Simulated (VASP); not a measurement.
**CaNi2: single point with PBE**

CaNi2:

```
CELL_PARAMETERS angstrom
0.00000 3.56266 3.56266
3.56266 0.00000 3.56266
3.56266 3.56266 0.00000
ATOMIC_POSITIONS crystal
Ni 0.12500 0.12500 0.62500
Ni 0.12500 0.62500 0.12500
Ni 0.62500 0.12500 0.12500
Ni 0.12500 0.12500 0.12500
Ca 0.75000 0.75000 0.75000
Ca 0.50000 0.50000 0.50000
```

The cell is a database's computed one.

* Program: VASP 6.6.1
* Task: single point
* Functional: PBE
* Potentials or basis: VASP PAW PBE potentials, release 64 (Ni, Ca_sv)
* Cutoff: 520 eV
* k mesh: 7 × 7 × 7
* Occupations: gaussian, width 0.014 eV
* Spin: collinear spin, ferromagnetic start
* Starting moments: [1.0, 1.0, 1.0, 1.0, 0.0, 0.0] μB

```yaml
Pressure: 3.2 GPa
Band_gap_on_the_k_mesh: none (metal or under the smearing width)
Net_moment: 0.60 μB per cell
Site_moments: Ni +0.15; Ca -0.00 μB
Valence_electrons_inside_the_program's_atomic_spheres: Ni 9.25; Ca 8.29
```

Levels at points of the mesh, in eV from the Fermi level:
Spin up:
```csv
k point,band 28,band 29,band 30,band 31,band 32,band 33
"(0.00, 0.00, 0.00)",0.03,0.03,0.49,0.49,0.62,0.62
```
Spin down:
```
           k point  band 27  band 28  band 29  band 30  band 31  band 32  band 33  band 34
(0.00, 0.00, 0.00)     0.21     0.21     0.21     0.49     0.49     0.62     0.62     0.62
```

Run time: 4.3 min on 1 thread of Intel(R) Xeon(R) Platinum 8559C (Emerald Rapids), with other jobs on the host, peak memory 0.35 GiB.
